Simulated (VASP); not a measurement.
# GdPd3 (Pm-3m) in VASP: settings compared, part 2 of 2

VASP 6.6.1. The steps go on from the part before.

## Step 4: Relaxation of cell and atoms, PBEsol+D3(BJ), collinear spin, ferromagnetic start

INCAR reads:

```
  PREC = Accurate
  ENCUT = 600
  EDIFF = 1E-7
  ISMEAR = -1
  SIGMA = 0.1
  LREAL = F
  LASPH = T
  NELM = 150
  ALGO = Normal
  ISIF = 3
  LWAVE = F
  LCHARG = F
  ISPIN = 2
  MAGMOM = 4.9 0 0 0
  LORBIT = 11
  LMAXMIX = 6
  GGA = PS
  IVDW = 12
  IBRION = 2
  NSW = 60
  EDIFFG = -0.01
```

KPOINTS reads:

```
Automatic mesh
0
Gamma
  5 5 5
```

POSCAR reads:

```
GdPd3
1.0
    4.0800000000      0.0000000000      0.0000000000
    0.0000000000      4.0800000000      0.0000000000
    0.0000000000      0.0000000000      4.0800000000
Gd Pd
1 3
Direct
    0.0000000000      0.0000000000      0.0000000000
    0.0000000000      0.5000000000      0.5000000000
    0.5000000000      0.0000000000      0.5000000000
    0.5000000000      0.5000000000      0.0000000000
```

Potentials or basis: VASP PAW PBE potentials, release 64 (Gd, Pd).

Run with:

```sh
$ cat potpaw_PBE.64/Gd/POTCAR potpaw_PBE.64/Pd/POTCAR > POTCAR
$ mpirun -np 1 vasp_std > vasp.out
```

OUTCAR:

```text
PREC = Accurate
   ENCUT = 600
   EDIFF = 1E-7
   ISMEAR = -1
   LREAL = F
   LASPH = T
   NELM = 150
   ISIF = 3
   ISPIN = 2
   LORBIT = 11
   GGA = PS
   IVDW = 12
   IBRION = 2
   NSW = 60
   EDIFFG = -0.01
 IVDW          = 12

 ion  position               nearest neighbor table
   1  0.000  0.000  0.000-   2 2.88   3 2.88   4 2.88   2 2.88   3 2.88   2 2.88   4 2.88   2 2.88
                             3 2.88   4 2.88   3 2.88   4 2.88
   2  0.000  0.500  0.500-   1 2.88   3 2.88   4 2.88   1 2.88   4 2.88   1 2.88   3 2.88   1 2.88
                             3 2.88   4 2.88   4 2.88   3 2.88
   3  0.500  0.000  0.500-   1 2.88   2 2.88   4 2.88   1 2.88   4 2.88   2 2.88   4 2.88   4 2.88
                             1 2.88   2 2.88   1 2.88   2 2.88
   4  0.500  0.500  0.000-   1 2.88   2 2.88   3 2.88   2 2.88   3 2.88   1 2.88   3 2.88   3 2.88
                             1 2.88   2 2.88   2 2.88   1 2.88

  LATTYP: Found a simple cubic cell.
 ALAT       =     4.0800000000

  Lattice vectors:

 A1 = (   4.0800000000,   0.0000000000,   0.0000000000)
 A2 = (   0.0000000000,   4.0800000000,   0.0000000000)
 A3 = (   0.0000000000,   0.0000000000,   4.0800000000)

Analysis of symmetry for initial positions (statically):
=====================================================================
 Subroutine PRICEL returns:
 Original cell was already a primitive cell.

 Routine SETGRP: Setting up the symmetry group for a
 simple cubic supercell.

 Subroutine GETGRP returns: Found 48 space group operations
 (whereof 48 operations were pure point group operations)
 out of a pool of 48 trial point group operations.

The static configuration has the point symmetry O_h .

Analysis of symmetry for dynamics (positions and initial velocities):
=====================================================================
 Subroutine PRICEL returns:
 Original cell was already a primitive cell.

 Routine SETGRP: Setting up the symmetry group for a
 simple cubic supercell.

 Subroutine GETGRP returns: Found 48 space group operations
 (whereof 48 operations were pure point group operations)
 out of a pool of 48 trial point group operations.

The dynamic configuration has the point symmetry O_h .

Analysis of structural, dynamic, and magnetic symmetry:
=====================================================================
 Subroutine PRICEL returns:
 Original cell was already a primitive cell.

 Routine SETGRP: Setting up the symmetry group for a
 simple cubic supercell.

 Subroutine GETGRP returns: Found 48 space group operations
 (whereof 48 operations were pure point group operations)
 out of a pool of 48 trial point group operations.

The overall configuration has the point symmetry O_h .

 Subroutine INISYM returns: Found 48 space group operations
 (whereof 48 operations are pure point group operations),
 and found     1 'primitive' translations

----------------------------------------------------------------------------------------

                                     Primitive cell

  volume of cell :      67.9173

  direct lattice vectors                    reciprocal lattice vectors
     4.080000000  0.000000000  0.000000000     0.245098039  0.000000000  0.000000000
[... 52 lines left out ...]
  0.400000  0.400000  0.000000     12.000000
  0.200000  0.200000  0.200000      8.000000
  0.400000  0.200000  0.200000     24.000000
  0.400000  0.400000  0.200000     24.000000
  0.400000  0.400000  0.400000      8.000000
   k-points           NKPTS =     10   k-points in BZ     NKDIM =     10   number of bands    NBANDS=     30
   number of dos      NEDOS =    301   number of ions     NIONS =      4
   total plane-waves  NPLWV =  46656
   dimension x,y,z NGX =    36 NGY =   36 NGZ =   36
   dimension x,y,z NGXF=    72 NGYF=   72 NGZF=   72
   ions per type =               1   3
   NGX,Y,Z   is equivalent  to a cutoff of  14.67, 14.67, 14.67 a.u.
   NGXF,Y,Z  is equivalent  to a cutoff of  29.34, 29.34, 29.34 a.u.
 SYSTEM =  unknown system
   PREC   = accura    normal or accurate (medium, high low for compatibility)
   ISTART =      0    job   : 0-new  1-cont  2-samecut
   ICHARG =      2    charge: 1-file 2-atom 10-const
   ISPIN  =      2    spin polarized calculation?
   LNONCOLLINEAR =      F non collinear calculations
   LSORBIT =      F    spin-orbit coupling
   LASPH  =      T    aspherical Exc in radial PAW
   ENCUT  =  600.0 eV  44.10 Ry    6.64 a.u.   8.15  8.15  8.15*2*pi/ulx,y,z
   NELM   =    150;   NELMIN=  2; NELMDL= -5     # of ELM steps
   EDIFF  = 0.1E-06   stopping-criterion for ELM
   LREAL  =      F    real-space projection
   EDIFFG = -.1E-01   stopping-criterion for IOM
   NSW    =     60    number of steps for IOM
   IBRION =      2    ionic relax: 0-MD 1-quasi-New 2-CG
   NFREE  =      1    steps in history (QN), initial steepest desc. (CG)
   ISIF   =      3    stress and relaxation
   ISYM   =      2    0-nonsym 1-usesym 2-fastsym
   POTIM  = 0.5000    time-step for ionic-motion
   TEBEG  =    0.0;   TEEND  =   0.0 temperature during run
   PSTRESS=    0.0 pullay stress
   NELECT =      48.0000    total number of electrons
   NUPDOWN=      -1.0000    fix difference up-down
   EMIN   =  10.00;   EMAX   =-10.00  energy-range for DOS
   EFERMI =   0.00;   METHOD = LEGACY
   ISMEAR =    -1;   SIGMA  =   0.10  broadening in eV -4-tet -1-fermi 0-gaus
   EFERMI_NEDOS =   21; number of points for ismear=-14 and -15
   IALGO  =     38    algorithm
   IMIX   =      4    mixing-type and parameters
     AMIX     =   0.40;   BMIX     =  1.00
     AMIX_MAG =   1.60;   BMIX_MAG =  1.00
  volume/ion in A,a.u.               =      16.98       114.58
  Fermi-wavevector in a.u.,A,eV,Ry     =   1.458238  2.755670 28.932219  2.126458
  Thomas-Fermi vector in A             =   2.574946
   LORBIT       =     11    0 simple, 1 ext, 2 COOP (PROOUT), +10 PAW based schemes
   GGA     = PS    functional components
   LHFCALC =     F    Hartree Fock is set to
   AEXX    =    0.0000 exact exchange contribution
   IVDW    =    12    specifies the selected vdW correction
   LEPSILON=     F    determine dielectric tensor
   LRPA    =     F    only Hartree local field effects (RPA)
 conjugate gradient relaxation of ions
 spin polarized calculation
  energy-cutoff  :      600.00
  volume of cell :       67.92
 maximum number of plane-waves:      2301
 NGX is ok and might be reduce to    36
   NGX = 17   NGY = 17   NGZ = 17

--------------------------------------- Ionic step        1  -------------------------------------------

 number of electron      47.9999992 magnetization       7.1240558

 Free energy of the ion-electron system (eV)
  ---------------------------------------------------
  ext. energy  EPLUGINS =         0.00000000
  ---------------------------------------------------
  free energy    TOTEN  =       -33.35027299 eV

  energy without entropy =      -33.28238205  energy(sigma->0) =      -33.31632752

------------------------ aborting loop because EDIFF is reached ----------------------------------------

 Edisp (eV)   -2.55937

 E8    (eV) :    -1.7760
[... 117 lines left out ...]
--------------------------------------- Ionic step        4  -------------------------------------------

 number of electron      48.0000002 magnetization       7.1265677

 Free energy of the ion-electron system (eV)
  ---------------------------------------------------
  ext. energy  EPLUGINS =         0.00000000
  ---------------------------------------------------
  free energy    TOTEN  =       -33.29542022 eV

  energy without entropy =      -33.23155005  energy(sigma->0) =      -33.26348514

 E-fermi :   8.1577     XC(G=0): -13.0868

 val. band max:        8.0865902404   @ k =   0.4000   0.4000   0.2000
 cond. band min:       8.1716408783   @ k =   0.0000   0.0000   0.0000
 fundamental gap:      0.0850506379
 Fermi energy:         8.1576560833

 spin component 1

 k-point     1 :       0.0000    0.0000    0.0000
  band No.  band energies     occupation
      1     -35.6788      1.00000
      2     -13.1574      1.00000
      3     -13.1574      1.00000
      4     -13.1574      1.00000
      5       1.6196      1.00000
      6       2.9407      1.00000
[... 319 lines left out ...]
     29      10.5102      0.00000
     30      10.5102      0.00000
 Fermi energy:         8.1576560833

 spin component 2

 k-point     1 :       0.0000    0.0000    0.0000
  band No.  band energies     occupation
      1     -32.5856      1.00000
      2     -10.9918      1.00000
      3     -10.9918      1.00000
      4     -10.9918      1.00000
      5       1.8113      1.00000
      6       3.0677      1.00000
[... 354 lines left out ...]
  FREE ENERGIE OF THE ION-ELECTRON SYSTEM (eV)
  ---------------------------------------------------
  free  energy   TOTEN  =       -35.9827793266 eV

  energy  without entropy=      -35.9189091627  energy(sigma->0) =      -35.95084424

 reached required accuracy - stopping structural energy minimisation

 total charge

# of ion       s       p       d       f       tot
--------------------------------------------------
    1        2.073   5.595   0.642   7.029  15.339
    2        0.529   0.441   8.589   0.000   9.559
    3        0.529   0.441   8.589   0.000   9.559
    4        0.529   0.441   8.589   0.000   9.559
--------------------------------------------------
tot          3.661   6.919  26.408   7.029  44.017

 magnetization (x)

# of ion       s       p       d       f       tot
--------------------------------------------------
    1        0.007  -0.061   0.072   6.788   6.806
    2        0.001   0.017   0.005   0.000   0.024
    3        0.001   0.017   0.005   0.000   0.024
    4        0.001   0.017   0.005   0.000   0.024
--------------------------------------------------
tot          0.011  -0.009   0.088   6.788   6.877
```

OSZICAR:

```text
N       E                     dE             d eps       ncg     rms          rms(c)
DAV:   1     0.334911994213E+03    0.33491E+03   -0.22250E+04  1770   0.860E+03
[... 134 lines left out ...]
DAV:   4    -0.332954196807E+02    0.18562E-05   -0.26607E-05  2088   0.102E-01    0.305E-01
DAV:   5    -0.332954185160E+02    0.11647E-05   -0.95833E-06  1924   0.844E-02    0.162E-01
DAV:   6    -0.332954191176E+02   -0.60158E-06   -0.12953E-05  2078   0.128E-01    0.713E-02
DAV:   7    -0.332954202051E+02   -0.10875E-05   -0.39424E-06  2034   0.123E-02    0.204E-02
DAV:   8    -0.332954203476E+02   -0.14256E-06   -0.31502E-07  1148   0.417E-03    0.111E-02
DAV:   9    -0.332954202083E+02    0.13933E-06   -0.47752E-08   780   0.425E-03    0.118E-02
DAV:  10    -0.332954202182E+02   -0.99517E-08   -0.35062E-08   684   0.167E-02
   4 F= -.35982779E+02 E0= -.35950844E+02  d E =-.731336E-01  mag=     7.1266
```

CONTCAR:

```text
GdPd3
   1.00000000000000
     4.0150490604907292   -0.0000000000000000    0.0000000000000000
     0.0000000000000000    4.0150490604907292    0.0000000000000000
    -0.0000000000000000    0.0000000000000000    4.0150490604907292
  Gd              Pd
     1     3
Direct
     0.0000000000000000    0.0000000000000000    0.0000000000000000
     0.0000000000000000    0.5000000000000000    0.5000000000000000
     0.5000000000000000    0.0000000000000000    0.5000000000000000
     0.5000000000000000    0.5000000000000000    0.0000000000000000

  0.00000000E+00  0.00000000E+00  0.00000000E+00
  0.00000000E+00  0.00000000E+00  0.00000000E+00
  0.00000000E+00  0.00000000E+00  0.00000000E+00
  0.00000000E+00  0.00000000E+00  0.00000000E+00
```

It took 5.6 min on 1 thread of Intel Xeon 6975P-C (Granite Rapids), shared host; peak memory 0.3 GiB.

What came out:

| Property | Result |
| --- | --- |
| Free energy | -35.9828 eV |
| Relaxed volume | 16.18 Å³/atom |
| Relaxed cell | a = 4.015 Å, b = 4.015 Å, c = 4.015 Å, α = 90.00°, β = 90.00°, γ = 90.00° |
| Space group after relaxing (to 0.1 Å) | Pm-3m (No. 221) |
| Energy gained by relaxing | 18.3 meV/atom |
| Ionic steps | 4 |
| Pressure after relaxing | 0.0 GPa |
| Net moment | 7.13 μB per cell |
| Site moments | Gd +6.81; Pd +0.02 μB |
| Valence electrons inside the program's atomic spheres | Gd 15.34; Pd 9.56 |
| Dispersion energy per atom | -0.672 eV |

Step by step:
```tsv
step	energy change (eV)	largest force (eV/Å)	pressure (GPa)	volume (Å³)
1	0.0000	0.0000	-7.05	67.92
2	0.0648	0.0000	12.05	60.83
3	-0.0731	0.0000	-0.12	64.79
4	-0.0731	0.0000	0.04	64.73
```

Final structure:
```
CELL_PARAMETERS angstrom
4.01505 0.00000 0.00000
0.00000 4.01505 0.00000
0.00000 0.00000 4.01505
ATOMIC_POSITIONS crystal
Gd 0.00000 0.00000 0.00000
Pd 0.00000 0.50000 0.50000
Pd 0.50000 0.00000 0.50000
Pd 0.50000 0.50000 0.00000
```

Caveat: the PAW data sets were made with another functional, which shifts forces and pressure a little; spin-orbit coupling is left out, which moves the levels of the heavy elements; semilocal functionals describe open f shells poorly, which spoils levels, moments and volumes.

## Step 5: Overview

| level | gap on the mesh (eV) | pressure (GPa) | moment (μB) | relaxed volume (Å³/atom) |
| --- | --- | --- | --- | --- |
| PBEsol | none | 0.0 | 7.12 | 16.87 |
| LDA | none | 0.0 | 7.11 | 16.41 |
| PBEsol+D3(BJ) | none | 0.0 | 7.13 | 16.18 |

Alike in all rows: task relaxation of cell and atoms; potentials or basis VASP PAW PBE potentials, release 64 (Gd, Pd); spin collinear, ferromagnetic start; cell relaxed; k mesh 5 × 5 × 5; cutoff (eV) 600; smearing fermi-dirac 0.1 eV.

Caveats: the PAW data sets were made with another functional, which shifts forces and pressure a little; spin-orbit coupling is left out, which moves the levels of the heavy elements; semilocal functionals describe open f shells poorly, which spoils levels, moments and volumes.

Absolute energies hang on the potentials; compare differences alone.

The gap in the log of VASP goes by the Fermi energy; the results here count the filled bands.